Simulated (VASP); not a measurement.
# SnSb in VASP: reference runs

Reference runs on SnSb: the cell as given.

Everything below comes from runs of VASP 6.6.1. Logs are shortened: lines on timing, memory, paths and dates and some standing lists are left out, and cuts for length are marked.

## Step 1: The cell of the first run

The cell holds a slab with vacuum, 8 atoms: a = 4.335 Å, b = 4.335 Å, c = 27.387 Å, α = 90.00°, β = 90.00°, γ = 120.00°.

## Step 2: Single point, PBE (the (1 1 1) slab of SnSb, cut from the database cell, not relaxed)

Input file INCAR:

```
ALGO = Normal ; DIPOL = 0.5 0.5 0.500
EDIFF = 1E-7 ; ENCUT = 520
GGA = PE ; IDIPOL = 3
ISIF = 2 ; ISMEAR = -1
LASPH = True ; LCHARG = False
LDIPOL = True ; LREAL = False
LWAVE = False ; NBANDS = 48
NELM = 80 ; PREC = Accurate
SIGMA = 0.05
```

Input file KPOINTS:

```
k-points
0
Gamma
  7 7 1
```

Input file POSCAR:

```
SnSb
1.0
    4.3345645687      0.0000000000      0.0000000000
   -2.1672822843      3.7538430308      0.0000000000
    0.0000000000      0.0000000000     27.3870500255
Sb Sn
4 4
Direct
    0.3333333333      0.6666666667      0.2738520576
    0.0000000000      0.0000000000      0.4030794532
    0.6666666667      0.3333333333      0.5323068489
    0.3333333333      0.6666666667      0.6615342446
    0.6666666667      0.3333333333      0.3384657554
    0.3333333333      0.6666666667      0.4676931511
    0.0000000000      0.0000000000      0.5969205468
    0.6666666667      0.3333333333      0.7261479424
```

Potentials or basis: VASP PAW PBE potentials, release 64 (Sb, Sn_d).

On the command line:

```bash
> cat potpaw_PBE.64/Sb/POTCAR potpaw_PBE.64/Sn_d/POTCAR > POTCAR
> mpirun -np 1 vasp_std > vasp.out
```

OUTCAR:

```text
EDIFF = 1E-7
   ENCUT = 520
   GGA = PE
   ISIF = 2
   ISMEAR = -1
   LASPH = True
   LREAL = False
   NELM = 80
   PREC = Accurate

 ion  position               nearest neighbor table
   1  0.333  0.667  0.274-   5 3.06   5 3.06   5 3.06
   2  0.000  0.000  0.403-   5 3.06   5 3.06   5 3.06   6 3.07   6 3.07   6 3.07
   3  0.667  0.333  0.532-   6 3.06   6 3.06   6 3.06   7 3.07   7 3.07   7 3.07
   4  0.333  0.667  0.662-   8 3.06   7 3.06   8 3.06   7 3.06   7 3.06   8 3.06
   5  0.667  0.333  0.338-   1 3.06   2 3.06   1 3.06   2 3.06   2 3.06   1 3.06
   6  0.333  0.667  0.468-   3 3.06   3 3.06   3 3.06   2 3.07   2 3.07   2 3.07
   7  0.000  0.000  0.597-   4 3.06   4 3.06   4 3.06   3 3.07   3 3.07   3 3.07
   8  0.667  0.333  0.726-   4 3.06   4 3.06   4 3.06

  LATTYP: Found a hexagonal cell.
 ALAT       =     4.3345645687
 C/A-ratio  =     6.3182932429

  Lattice vectors:

 A1 = (   4.3345645687,   0.0000000000,   0.0000000000)
 A2 = (  -2.1672822843,   3.7538430308,   0.0000000000)
 A3 = (   0.0000000000,   0.0000000000,  27.3870500255)

Analysis of symmetry for initial positions (statically):
=====================================================================
 Subroutine PRICEL returns:
 Original cell was already a primitive cell.

 Routine SETGRP: Setting up the symmetry group for a
 hexagonal supercell.

 Subroutine GETGRP returns: Found  6 space group operations
 (whereof  6 operations were pure point group operations)
 out of a pool of 24 trial point group operations.

The static configuration has the point symmetry C_3v.

Analysis of symmetry for dynamics (positions and initial velocities):
=====================================================================
 Subroutine PRICEL returns:
 Original cell was already a primitive cell.

 Routine SETGRP: Setting up the symmetry group for a
 hexagonal supercell.

 Subroutine GETGRP returns: Found  6 space group operations
 (whereof  6 operations were pure point group operations)
 out of a pool of 24 trial point group operations.

The dynamic configuration has the point symmetry C_3v.

 Subroutine INISYM returns: Found  6 space group operations
 (whereof  6 operations are pure point group operations),
 and found     1 'primitive' translations

----------------------------------------------------------------------------------------

                                     Primitive cell

  volume of cell :     445.6222

  direct lattice vectors                    reciprocal lattice vectors
     4.334564569  0.000000000  0.000000000     0.230703681  0.133196832  0.000000000
    -2.167282284  3.753843031  0.000000000     0.000000000  0.266393664  0.000000000
     0.000000000  0.000000000 27.387050025     0.000000000  0.000000000  0.036513608

  length of vectors
     4.334564569  4.334564569 27.387050025     0.266393664  0.266393664  0.036513608

  position of ions in fractional coordinates (direct lattice)
     0.333333333  0.666666667  0.273852058
     0.000000000  0.000000000  0.403079453
     0.666666667  0.333333333  0.532306849
     0.333333333  0.666666667  0.661534245
     0.666666667  0.333333333  0.338465755
     0.333333333  0.666666667  0.467693151
     0.000000000  0.000000000  0.596920547
     0.666666667  0.333333333  0.726147942

  ion indices of the primitive-cell ions
   primitive index   ion index
                 1           1
                 2           2
                 3           3
                 4           4
                 5           5
                 6           6
                 7           7
                 8           8

----------------------------------------------------------------------------------------

 KPOINTS: k-points

Automatic generation of k-mesh.
 Grid dimensions read from file:
 generate k-points for:    7    7    1

 Generating k-lattice:

  Cartesian coordinates                     Fractional coordinates (reciprocal lattice)
     0.032957669  0.019028119  0.000000000     0.142857143  0.000000000  0.000000000
     0.000000000  0.038056238  0.000000000     0.000000000  0.142857143  0.000000000
     0.000000000  0.000000000  0.036513608     0.000000000  0.000000000  1.000000000

  Length of vectors
     0.038056238  0.038056238  0.036513608

  Shift w.r.t. Gamma in fractional coordinates (k-lattice)
     0.000000000  0.000000000  0.000000000

 Subroutine IBZKPT returns following result:
 ===========================================

 Found      8 irreducible k-points:

 Following reciprocal coordinates:
            Coordinates               Weight
  0.000000  0.000000  0.000000      1.000000
  0.142857  0.000000  0.000000      6.000000
  0.285714 -0.000000  0.000000      6.000000
  0.428571  0.000000  0.000000      6.000000
  0.142857  0.142857  0.000000      6.000000
  0.285714  0.142857  0.000000     12.000000
  0.428571  0.142857  0.000000      6.000000
  0.285714  0.285714  0.000000      6.000000
   k-points           NKPTS =      8   k-points in BZ     NKDIM =      8   number of bands    NBANDS=     48
   number of dos      NEDOS =    301   number of ions     NIONS =      8
   total plane-waves  NPLWV = 215040
   dimension x,y,z NGX =    32 NGY =   32 NGZ =  210
   dimension x,y,z NGXF=    64 NGYF=   64 NGZF=  420
   ions per type =               4   4
   NGX,Y,Z   is equivalent  to a cutoff of  12.27, 12.27, 12.75 a.u.
   NGXF,Y,Z  is equivalent  to a cutoff of  24.55, 24.55, 25.50 a.u.
 SYSTEM =  unknown system
   PREC   = accura    normal or accurate (medium, high low for compatibility)
   ISTART =      0    job   : 0-new  1-cont  2-samecut
   ICHARG =      2    charge: 1-file 2-atom 10-const
   ISPIN  =      1    spin polarized calculation?
   LNONCOLLINEAR =      F non collinear calculations
   LSORBIT =      F    spin-orbit coupling
   LASPH  =      T    aspherical Exc in radial PAW
   ENCUT  =  520.0 eV  38.22 Ry    6.18 a.u.   8.06  8.06 50.92*2*pi/ulx,y,z
   NELM   =     80;   NELMIN=  2; NELMDL= -5     # of ELM steps
   EDIFF  = 0.1E-06   stopping-criterion for ELM
   LREAL  =      F    real-space projection
   EDIFFG = 0.1E-05   stopping-criterion for IOM
   NSW    =      0    number of steps for IOM
   IBRION =     -1    ionic relax: 0-MD 1-quasi-New 2-CG
   NFREE  =      0    steps in history (QN), initial steepest desc. (CG)
   ISIF   =      2    stress and relaxation
   ISYM   =      2    0-nonsym 1-usesym 2-fastsym
   POTIM  = 0.5000    time-step for ionic-motion
   TEBEG  =    0.0;   TEEND  =   0.0 temperature during run
   PSTRESS=    0.0 pullay stress
   NELECT =      76.0000    total number of electrons
   NUPDOWN=      -1.0000    fix difference up-down
   EMIN   =  10.00;   EMAX   =-10.00  energy-range for DOS
   EFERMI =   0.00;   METHOD = LEGACY
   ISMEAR =    -1;   SIGMA  =   0.05  broadening in eV -4-tet -1-fermi 0-gaus
   EFERMI_NEDOS =   21; number of points for ismear=-14 and -15
   IALGO  =     38    algorithm
   IMIX   =      4    mixing-type and parameters
     AMIX     =   0.40;   BMIX     =  1.00
     AMIX_MAG =   1.60;   BMIX_MAG =  1.00
  volume/ion in A,a.u.               =      55.70       375.90
  Fermi-wavevector in a.u.,A,eV,Ry     =   0.907870  1.715626 11.214306  0.824228
  Thomas-Fermi vector in A             =   2.031729
   LORBIT       =      0    0 simple, 1 ext, 2 COOP (PROOUT), +10 PAW based schemes
   GGA     = PE    functional components
   LHFCALC =     F    Hartree Fock is set to
   AEXX    =    0.0000 exact exchange contribution
   IVDW    =     0    specifies the selected vdW correction
   LEPSILON=     F    determine dielectric tensor
   LRPA    =     F    only Hartree local field effects (RPA)
 non-spin polarized calculation
  energy-cutoff  :      520.00
  volume of cell :      445.62
 maximum number of plane-waves:     12030
   NGX = 17   NGY = 17   NGZ =101

 dipolmoment           0.000000      0.000000      0.175379 electrons x Angstroem

 number of electron      76.0000003 magnetization

 dipolmoment           0.000000      0.000000     -0.059600 electrons x Angstroem

 Free energy of the ion-electron system (eV)
  ---------------------------------------------------
  ext. energy  EPLUGINS =         0.00000000
  ---------------------------------------------------
  free energy    TOTEN  =       -30.74969883 eV

  energy without entropy =      -30.70464089  energy(sigma->0) =      -30.72716986

 E-fermi :   1.6016     XC(G=0):  -5.7490

 val. band max:        1.5865972922   @ k =   0.4286   0.1429   0.0000
 cond. band min:       1.6448248900   @ k =   0.1429   0.1429   0.0000
 fundamental gap:      0.0582275978
 Fermi energy:         1.6015959810

 k-point     1 :       0.0000    0.0000    0.0000
  band No.  band energies     occupation
      1     -19.8935      2.00000
      2     -19.8935      2.00000
      3     -19.8784      2.00000
      4     -19.8700      2.00000
      5     -19.8700      2.00000
      6     -19.8304      2.00000
[... 40 lines left out ...]
     47       4.5928      0.00000
     48       4.8568      0.00000

 k-point     2 :       0.1429    0.0000    0.0000
  band No.  band energies     occupation
      1     -19.8958      2.00000
      2     -19.8929      2.00000
      3     -19.8773      2.00000
      4     -19.8703      2.00000
      5     -19.8686      2.00000
      6     -19.8326      2.00000
[... 40 lines left out ...]
     47       5.0171      0.00000
     48       5.1418      0.00000

 k-point     3 :       0.2857   -0.0000    0.0000
  band No.  band energies     occupation
      1     -19.9010      2.00000
      2     -19.8920      2.00000
      3     -19.8758      2.00000
      4     -19.8698      2.00000
      5     -19.8649      2.00000
      6     -19.8377      2.00000
[... 244 lines left out ...]
     47       5.2905      0.00000
     48       6.0875      0.00000

 k-point     8 :       0.2857    0.2857    0.0000
  band No.  band energies     occupation
      1     -19.9013      2.00000
      2     -19.8967      2.00000
      3     -19.8719      2.00000
      4     -19.8681      2.00000
      5     -19.8641      2.00000
      6     -19.8379      2.00000
[... 40 lines left out ...]
     47       6.2575      0.00000
     48       6.6180      0.00000

------------------------ aborting loop because EDIFF is reached ----------------------------------------

 vacuum level on the upper side and lower side of the slab       (xc-potential included)        -0.374         0.256

  FORCE on cell =-STRESS in cart. coord.  units (eV):
  Direction    XX          YY          ZZ          XY          YZ          ZX
  --------------------------------------------------------------------------------------
  -------------------------------------------------------------------------------------
  Total       -1.1143880     -1.1143880      1.1865711     -0.0000000      0.0000000     -0.0000000
  in kB       -4.0066387     -4.0066387      4.2661635     -0.0000000      0.0000000     -0.0000000
  external PRESSURE =      -1.2490380 kB  Pullay stress =       0.0000000 kB

 VOLUME and BASIS-vectors are now :
 -----------------------------------------------------------------------------
  energy-cutoff  :      520.00
  volume of cell :      445.62
      direct lattice vectors                 reciprocal lattice vectors
     4.334564569  0.000000000  0.000000000     0.230703681  0.133196832  0.000000000
    -2.167282284  3.753843031  0.000000000     0.000000000  0.266393664  0.000000000
     0.000000000  0.000000000 27.387050025     0.000000000  0.000000000  0.036513608

 POSITION                                       TOTAL-FORCE (eV/Angst)
 -----------------------------------------------------------------------------------
     -0.00000      2.50256      7.50000         0.000000      0.000000      0.389953
      0.00000      0.00000     11.03916         0.000000     -0.000000      0.300984
      2.16728      1.25128     14.57831         0.000000      0.000000     -0.144037
     -0.00000      2.50256     18.11747         0.000000      0.000000      0.745140
      2.16728      1.25128      9.26958         0.000000      0.000000     -0.856693
     -0.00000      2.50256     12.80874        -0.000000      0.000000      0.096302
      0.00000      0.00000     16.34789         0.000000      0.000000     -0.246605
      2.16728      1.25128     19.88705        -0.000000      0.000000     -0.285044
 -----------------------------------------------------------------------------------
    total drift:                               -0.000000      0.000000     -0.000448

  FREE ENERGIE OF THE ION-ELECTRON SYSTEM (eV)
  ---------------------------------------------------
  free  energy   TOTEN  =       -30.7496988266 eV

  energy  without entropy=      -30.7046408866  energy(sigma->0) =      -30.72716986

 vacuum level on the upper side and lower side of the slab         5.690         6.349
```

Run time: 3.5 min. Hardware: 1 thread of Intel Xeon 6975P-C (Granite Rapids), shared host; peak memory 0.56 GiB.

What came out:

* Free energy: -30.7497 eV
* Largest force: 0.857 eV/Å
* Band gap on the k mesh: none (metal or under the smearing width)

Forces on the atoms (eV/Å):
```
Sb   0.000  0.000  0.390
Sb   0.000  0.000  0.301
Sb   0.000  0.000 -0.144
Sb   0.000  0.000  0.745
Sn   0.000  0.000 -0.857
Sn   0.000  0.000  0.096
Sn   0.000  0.000 -0.247
Sn   0.000  0.000 -0.285
```

Levels at points of the mesh, in eV from the Fermi level:
| k point | band 36 | band 37 | band 38 | band 39 | band 40 | band 41 |
| --- | --- | --- | --- | --- | --- | --- |
| (0.00, 0.00, 0.00) | 0.06 | 0.33 | 0.33 | 0.68 | 1.09 | 1.34 |

Spin-orbit coupling is left out, which matters for the levels of Sb.
